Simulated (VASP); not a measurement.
Here is a VASP 6.6.1 calculation.

Contents of INCAR:

```
SYSTEM = YB6
  PREC = Accurate
  ENCUT = 520
  EDIFF = 1E-6
  ISMEAR = 0
  SIGMA = 0.1
  LREAL = .FALSE.
  LASPH = .TRUE.
  NELM = 80
  ALGO = Normal
  ISIF = 2
  LWAVE = .FALSE.
  LCHARG = .FALSE.
  GGA = PS
  IBRION = 2
  NSW = 50
  EDIFFG = -0.01
```

The input KPOINTS:

```
regular mesh
0
G
  10 10 10
  0 0 0
```

Contents of POSCAR:

```
YB6
1.0
    4.0342747737      0.0000000000      0.0000000000
    0.0000000000      4.0342747737      0.0000000000
    0.0000000000      0.0000000000      4.0342747737
Y B
1 6
Direct
    0.0000000000      0.0000000000      0.0000000000
    0.1988113126      0.5000000000      0.5000000000
    0.5000000000      0.1988113126      0.5000000000
    0.8011886874      0.5000000000      0.5000000000
    0.5000000000      0.8011886874      0.5000000000
    0.5000000000      0.5000000000      0.1988113126
    0.5000000000      0.5000000000      0.8011886874
```

Potentials or basis: VASP PAW PBE potentials, release 64 (Y_sv, B).

Launch:

```bash
$ cat potpaw_PBE.64/Y_sv/POTCAR potpaw_PBE.64/B/POTCAR > POTCAR
$ mpirun -np 1 vasp_std > vasp.out
```

**Question.** Estimate the band gap on the k mesh.

**Answer.** Zero (an odd number of electrons rules out a gap without spin polarisation).

**Question.** Estimate the energy gained by relaxing.

**Answer.** 0.1 meV/atom.

Step by step:
```tsv
step	energy change (eV)	largest force (eV/Å)	pressure (GPa)
1	0.0000	0.1542	6.04
2	0.0066	0.4508	5.66
3	-0.0009	0.0001	5.93
```

Caveat: the PAW data sets were made with another functional, which shifts forces and pressure a little.

Cost: the PBEsol relaxation behind this (7 atoms in its input) took 2.7 min on one MPI rank of Intel Xeon 8259CL. The host was shared, so the time is rough.
